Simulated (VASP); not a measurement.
# In2Au (Fm-3m) in VASP: a series of runs, part 2 of 2

VASP 6.6.1. The steps go on from the part before.

## Step 3: Relaxation of cell and atoms, r2SCAN

This run uses another cell than the first one, of 23.73 Å³/atom.

POSCAR reads:

```
In2Au
1.0
    0.0000000000      3.2896040000      3.2896040000
    3.2896040000      0.0000000000      3.2896040000
    3.2896040000      3.2896040000      0.0000000000
Au In
1 2
Direct
    0.0000000000      0.0000000000      0.0000000000
    0.2500000000      0.2500000000      0.2500000000
    0.7500000000      0.7500000000      0.7500000000
```

INCAR.step1 reads:

```
PREC = Accurate ; ENCUT = 600
ISMEAR = -1 ; SIGMA = 0.1
LREAL = False ; LASPH = True
NELM = 60 ; GGA = PE
ALGO = Normal ; EDIFF = 1E-4
LWAVE = True ; LCHARG = False
```

INCAR.step2 reads:

```
PREC = Accurate ; ENCUT = 600
EDIFF = 1E-7 ; ISMEAR = -1
SIGMA = 0.1 ; LREAL = False
LASPH = True ; NELM = 60
ALGO = Normal ; ISIF = 3
LWAVE = False ; LCHARG = False
METAGGA = R2SCAN ; LMIXTAU = True
IBRION = 2 ; NSW = 100
EDIFFG = -0.01 ; ISTART = 1
```

KPOINTS reads:

```
regular mesh
0
Gamma
  9 9 9
```

Potentials or basis: VASP PAW PBE potentials, release 64 (Au, In_d).

Launch:

```bash
$ cat potpaw_PBE.64/Au/POTCAR potpaw_PBE.64/In_d/POTCAR > POTCAR
$ cp INCAR.step1 INCAR
$ mpirun -np 1 vasp_std > vasp.out
$ cp INCAR.step2 INCAR
$ mpirun -np 1 vasp_std > vasp.out
```

OUTCAR:

```text
PREC = Accurate
   ENCUT = 600
   EDIFF = 1E-7
   ISMEAR = -1
   LREAL = False
   LASPH = True
   NELM = 60
   ISIF = 3
   METAGGA = R2SCAN
   IBRION = 2
   NSW = 100
   EDIFFG = -0.01
   ISTART = 1

 ion  position               nearest neighbor table
   1  0.000  0.000  0.000-   3 2.85   3 2.85   3 2.85   2 2.85   2 2.85   2 2.85   3 2.85   2 2.85

   2  0.250  0.250  0.250-   1 2.85   1 2.85   1 2.85   1 2.85   3 3.29   3 3.29   3 3.29   3 3.29
                             3 3.29   3 3.29
   3  0.750  0.750  0.750-   1 2.85   1 2.85   1 2.85   1 2.85   2 3.29   2 3.29   2 3.29   2 3.29
                             2 3.29   2 3.29

  LATTYP: Found a face centered cubic cell.
 ALAT       =     6.5792080000

  Lattice vectors:

 A1 = (   0.0000000000,   3.2896040000,   3.2896040000)
 A2 = (   3.2896040000,   0.0000000000,   3.2896040000)
 A3 = (   3.2896040000,   3.2896040000,   0.0000000000)

Analysis of symmetry for initial positions (statically):
=====================================================================
 Subroutine PRICEL returns:
 Original cell was already a primitive cell.

 Routine SETGRP: Setting up the symmetry group for a
 face centered cubic supercell.

 Subroutine GETGRP returns: Found 48 space group operations
 (whereof 48 operations were pure point group operations)
 out of a pool of 48 trial point group operations.

The static configuration has the point symmetry O_h .

Analysis of symmetry for dynamics (positions and initial velocities):
=====================================================================
 Subroutine PRICEL returns:
 Original cell was already a primitive cell.

 Routine SETGRP: Setting up the symmetry group for a
 face centered cubic supercell.

 Subroutine GETGRP returns: Found 48 space group operations
 (whereof 48 operations were pure point group operations)
 out of a pool of 48 trial point group operations.

The dynamic configuration has the point symmetry O_h .

 Subroutine INISYM returns: Found 48 space group operations
 (whereof 48 operations are pure point group operations),
 and found     1 'primitive' translations

----------------------------------------------------------------------------------------

                                     Primitive cell

  volume of cell :      71.1969

  direct lattice vectors                    reciprocal lattice vectors
     0.000000000  3.289604000  3.289604000    -0.151993979  0.151993979  0.151993979
     3.289604000  0.000000000  3.289604000     0.151993979 -0.151993979  0.151993979
     3.289604000  3.289604000  0.000000000     0.151993979  0.151993979 -0.151993979

  length of vectors
     4.652202592  4.652202592  4.652202592     0.263261293  0.263261293  0.263261293

  position of ions in fractional coordinates (direct lattice)
     0.000000000  0.000000000  0.000000000
     0.250000000  0.250000000  0.250000000
     0.750000000  0.750000000  0.750000000

  ion indices of the primitive-cell ions
   primitive index   ion index
                 1           1
                 2           2
                 3           3

----------------------------------------------------------------------------------------

 KPOINTS: regular mesh

Automatic generation of k-mesh.
 Grid dimensions read from file:
 generate k-points for:    9    9    9

 Generating k-lattice:

  Cartesian coordinates                     Fractional coordinates (reciprocal lattice)
    -0.016888220  0.016888220  0.016888220     0.111111111  0.000000000  0.000000000
     0.016888220 -0.016888220  0.016888220     0.000000000  0.111111111  0.000000000
     0.016888220  0.016888220 -0.016888220     0.000000000  0.000000000  0.111111111

  Length of vectors
     0.029251255  0.029251255  0.029251255

  Shift w.r.t. Gamma in fractional coordinates (k-lattice)
     0.000000000  0.000000000  0.000000000

 Subroutine IBZKPT returns following result:
 ===========================================

 Found     35 irreducible k-points:

 Following reciprocal coordinates:
            Coordinates               Weight
  0.000000  0.000000  0.000000      1.000000
  0.111111  0.000000  0.000000      8.000000
  0.222222  0.000000  0.000000      8.000000
  0.333333  0.000000  0.000000      8.000000
  0.444444  0.000000  0.000000      8.000000
  0.111111  0.111111  0.000000      6.000000
[... 16 lines left out ...]
 -0.333333  0.333333  0.000000     12.000000
  0.444444  0.444444  0.000000      6.000000
 [... further k-points ...]
   k-points           NKPTS =     35   k-points in BZ     NKDIM =     35   number of bands    NBANDS=     22
   number of dos      NEDOS =    301   number of ions     NIONS =      3
   total plane-waves  NPLWV =  64000
   dimension x,y,z NGX =    40 NGY =   40 NGZ =   40
   dimension x,y,z NGXF=    80 NGYF=   80 NGZF=   80
   ions per type =               1   2
   NGX,Y,Z   is equivalent  to a cutoff of  14.29, 14.29, 14.29 a.u.
   NGXF,Y,Z  is equivalent  to a cutoff of  28.59, 28.59, 28.59 a.u.
 SYSTEM =  unknown system
   PREC   = accura    normal or accurate (medium, high low for compatibility)
   ISTART =      1    job   : 0-new  1-cont  2-samecut
   ICHARG =      0    charge: 1-file 2-atom 10-const
   ISPIN  =      1    spin polarized calculation?
   LNONCOLLINEAR =      F non collinear calculations
   LSORBIT =      F    spin-orbit coupling
   LASPH  =      T    aspherical Exc in radial PAW
   ENCUT  =  600.0 eV  44.10 Ry    6.64 a.u.   9.29  9.29  9.29*2*pi/ulx,y,z
   NELM   =     60;   NELMIN=  2; NELMDL=  0     # of ELM steps
   EDIFF  = 0.1E-06   stopping-criterion for ELM
   LREAL  =      F    real-space projection
   EDIFFG = -.1E-01   stopping-criterion for IOM
   NSW    =    100    number of steps for IOM
   IBRION =      2    ionic relax: 0-MD 1-quasi-New 2-CG
   NFREE  =      1    steps in history (QN), initial steepest desc. (CG)
   ISIF   =      3    stress and relaxation
   ISYM   =      2    0-nonsym 1-usesym 2-fastsym
   POTIM  = 0.5000    time-step for ionic-motion
   TEBEG  =    0.0;   TEEND  =   0.0 temperature during run
   PSTRESS=    0.0 pullay stress
   NELECT =      37.0000    total number of electrons
   NUPDOWN=      -1.0000    fix difference up-down
   EMIN   =  10.00;   EMAX   =-10.00  energy-range for DOS
   EFERMI =   0.00;   METHOD = LEGACY
   ISMEAR =    -1;   SIGMA  =   0.10  broadening in eV -4-tet -1-fermi 0-gaus
   EFERMI_NEDOS =   21; number of points for ismear=-14 and -15
   IALGO  =     38    algorithm
   IMIX   =      4    mixing-type and parameters
     AMIX     =   0.40;   BMIX     =  1.00
     AMIX_MAG =   1.60;   BMIX_MAG =  1.00
  volume/ion in A,a.u.               =      23.73       160.15
  Fermi-wavevector in a.u.,A,eV,Ry     =   1.316200  2.487257 23.570483  1.732382
  Thomas-Fermi vector in A             =   2.446329
   LORBIT       =      0    0 simple, 1 ext, 2 COOP (PROOUT), +10 PAW based schemes
   METAGGA = R2SCAN    functional components
   LHFCALC =     F    Hartree Fock is set to
   AEXX    =    0.0000 exact exchange contribution
   IVDW    =     0    specifies the selected vdW correction
   LEPSILON=     F    determine dielectric tensor
   LRPA    =     F    only Hartree local field effects (RPA)
 conjugate gradient relaxation of ions
 non-spin polarized calculation
  energy-cutoff  :      600.00
  volume of cell :       71.20
 maximum number of plane-waves:      2421
 NGX is ok and might be reduce to    40
   NGX = 19   NGY = 19   NGZ = 19

 number of electron      36.9999998 magnetization

 Free energy of the ion-electron system (eV)
  ---------------------------------------------------
  ext. energy  EPLUGINS =         0.00000000
  ---------------------------------------------------
  free energy    TOTEN  =       -96.69725121 eV

  energy without entropy =      -96.66469511  energy(sigma->0) =      -96.68097316

 E-fermi :   7.7206     XC(G=0): -11.4117

 val. band max:        7.6918584501   @ k =   0.1111   0.0000   0.0000
 cond. band min:       7.7638142171   @ k =   0.2222   0.2222   0.0000
 fundamental gap:      0.0719557670
 Fermi energy:         7.7205996850

 k-point     1 :       0.0000    0.0000    0.0000
  band No.  band energies     occupation
      1      -7.8251      2.00000
      2      -7.8251      2.00000
      3      -7.6782      2.00000
      4      -7.6782      2.00000
      5      -7.6782      2.00000
      6      -7.4142      2.00000
[... 14 lines left out ...]
     21      11.4039      0.00000
     22      11.4039      0.00000
[... 552 lines left out ...]
  band No.  band energies     occupation
      1      -7.7778      2.00000
      2      -7.7580      2.00000
      3      -7.6288      2.00000
      4      -7.5465      2.00000
      5      -7.5465      2.00000
      6      -7.5160      2.00000
[... 14 lines left out ...]
     21      10.2083      0.00000
     22      16.6215      0.00000

 [... further k-points ...]
[... 5 lines left out ...]
  --------------------------------------------------------------------------------------
  -------------------------------------------------------------------------------------
  Total        0.0060325      0.0060325      0.0060325     -0.0000000      0.0000000      0.0000000
  in kB        0.1357527      0.1357527      0.1357527     -0.0000000      0.0000000      0.0000000
  external PRESSURE =       0.1357527 kB  Pullay stress =       0.0000000 kB

 VOLUME and BASIS-vectors are now :
 -----------------------------------------------------------------------------
  energy-cutoff  :      600.00
  volume of cell :       71.20
      direct lattice vectors                 reciprocal lattice vectors
     0.000000000  3.289604000  3.289604000    -0.151993979  0.151993979  0.151993979
     3.289604000  0.000000000  3.289604000     0.151993979 -0.151993979  0.151993979
     3.289604000  3.289604000  0.000000000     0.151993979  0.151993979 -0.151993979

 POSITION                                       TOTAL-FORCE (eV/Angst)
 -----------------------------------------------------------------------------------
      0.00000      0.00000      0.00000        -0.000000      0.000000     -0.000000
      1.64480      1.64480      1.64480        -0.000000     -0.000000     -0.000000
      4.93441      4.93441      4.93441         0.000000      0.000000      0.000000
 -----------------------------------------------------------------------------------
    total drift:                               -0.000000     -0.000000      0.000000

  FREE ENERGIE OF THE ION-ELECTRON SYSTEM (eV)
  ---------------------------------------------------
  free  energy   TOTEN  =       -96.6972512125 eV

  energy  without entropy=      -96.6646951063  energy(sigma->0) =      -96.68097316

 reached required accuracy - stopping structural energy minimisation
```

Run time: 4.7 min. Hardware: 1 thread of AMD EPYC 9R14 (Zen 4), shared host; peak memory 0.26 GiB.

Results:

```
Free energy             : -96.6973 eV
Pressure after relaxing : 0.0 GPa
Band gap on the k mesh  : zero (an odd number of electrons rules out a gap without spin polarisation)
```

Final structure:
```
Au In
1.0
     0.00000    3.28960    3.28960
     3.28960    0.00000    3.28960
     3.28960    3.28960    0.00000
Au In
1 2
Direct
  0.00000 0.00000 0.00000
  0.25000 0.25000 0.25000
  0.75000 0.75000 0.75000
```

Caveat: the relaxation stopped at its first step, so nothing moved; the PAW data sets were made with another functional, which shifts forces and pressure a little; spin-orbit coupling is left out, which moves the levels of the heavy elements.

The gap in the log of VASP goes by the Fermi energy; the results here count the filled bands.